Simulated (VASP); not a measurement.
Wanted: the native input for a VASP 6.6.1 run.

| Quantity | Value |
| --- | --- |
| Task | electron localisation function |
| Functional | LDA |
| Potentials or basis | VASP PAW LDA potentials, release 64 (Zr_sv, Zn) |
| Cutoff | 500 eV |
| k mesh | 8 × 8 × 8 |
| Occupations | methfessel-paxton, width 0.1 eV |
| Spin | no spin polarisation |
| Further INCAR settings | ALGO = Normal; EDIFF = 1e-06 |

The structure of ZrZn lies in POSCAR:

```
ZrZn
1.0
    3.3232991800      0.0000000000      0.0000000000
    0.0000000000      3.3232991800      0.0000000000
    0.0000000000      0.0000000000      3.3232991800
Zr Zn
1 1
Direct
    0.4957620000      0.5250290000      0.4775830000
    0.0558560000      0.0082620000      0.0182490000
```

The cell comes from a database or a generator and needn't be the stable form of this composition.

The cell isn't the ideal one: atoms moved at random, drawn with an rms of 0.15 Å.

One way to write it, as run:

INCAR

```
SYSTEM = ZrZn
PREC     = Accurate       ! precision mode
ENCUT    = 500            ! plane-wave cutoff, eV
EDIFF    = 1E-6           ! SCF threshold, eV
ISMEAR   = 1              ! smearing method
SIGMA    = 0.1            ! smearing width, eV
LREAL    = .FALSE.        ! projectors in reciprocal space
LASPH    = .TRUE.         ! aspherical terms in the spheres
NELM     = 80             ! most SCF steps
ALGO     = Normal         ! electronic algorithm
ISIF     = 2              ! what is computed and relaxed
LWAVE    = .FALSE.        ! write WAVECAR
LCHARG   = .TRUE.         ! write CHGCAR
GGA      = CA             ! functional
LELF     = .TRUE.         ! ELF
```

KPOINTS

```
Automatic mesh
0
G
  8 8 8
  0 0 0
```

Potentials or basis: VASP PAW LDA potentials, release 64 (Zr_sv, Zn).

Launch:

```bash
$ cat potpaw_LDA.64/Zr_sv/POTCAR potpaw_LDA.64/Zn/POTCAR > POTCAR
$ mpirun -np 1 vasp_std > vasp.out
```

It gave:

The pressure is -4.3 GPa and the largest force is 1.016 eV/Å. The band gap on the k mesh is none (metal or under the smearing width).

Wall time 87 s on 1 thread of Intel(R) Xeon(R) Platinum 8375C CPU @ 2.90GHz (Ice Lake) (shared host), peak memory 0.25 GiB.
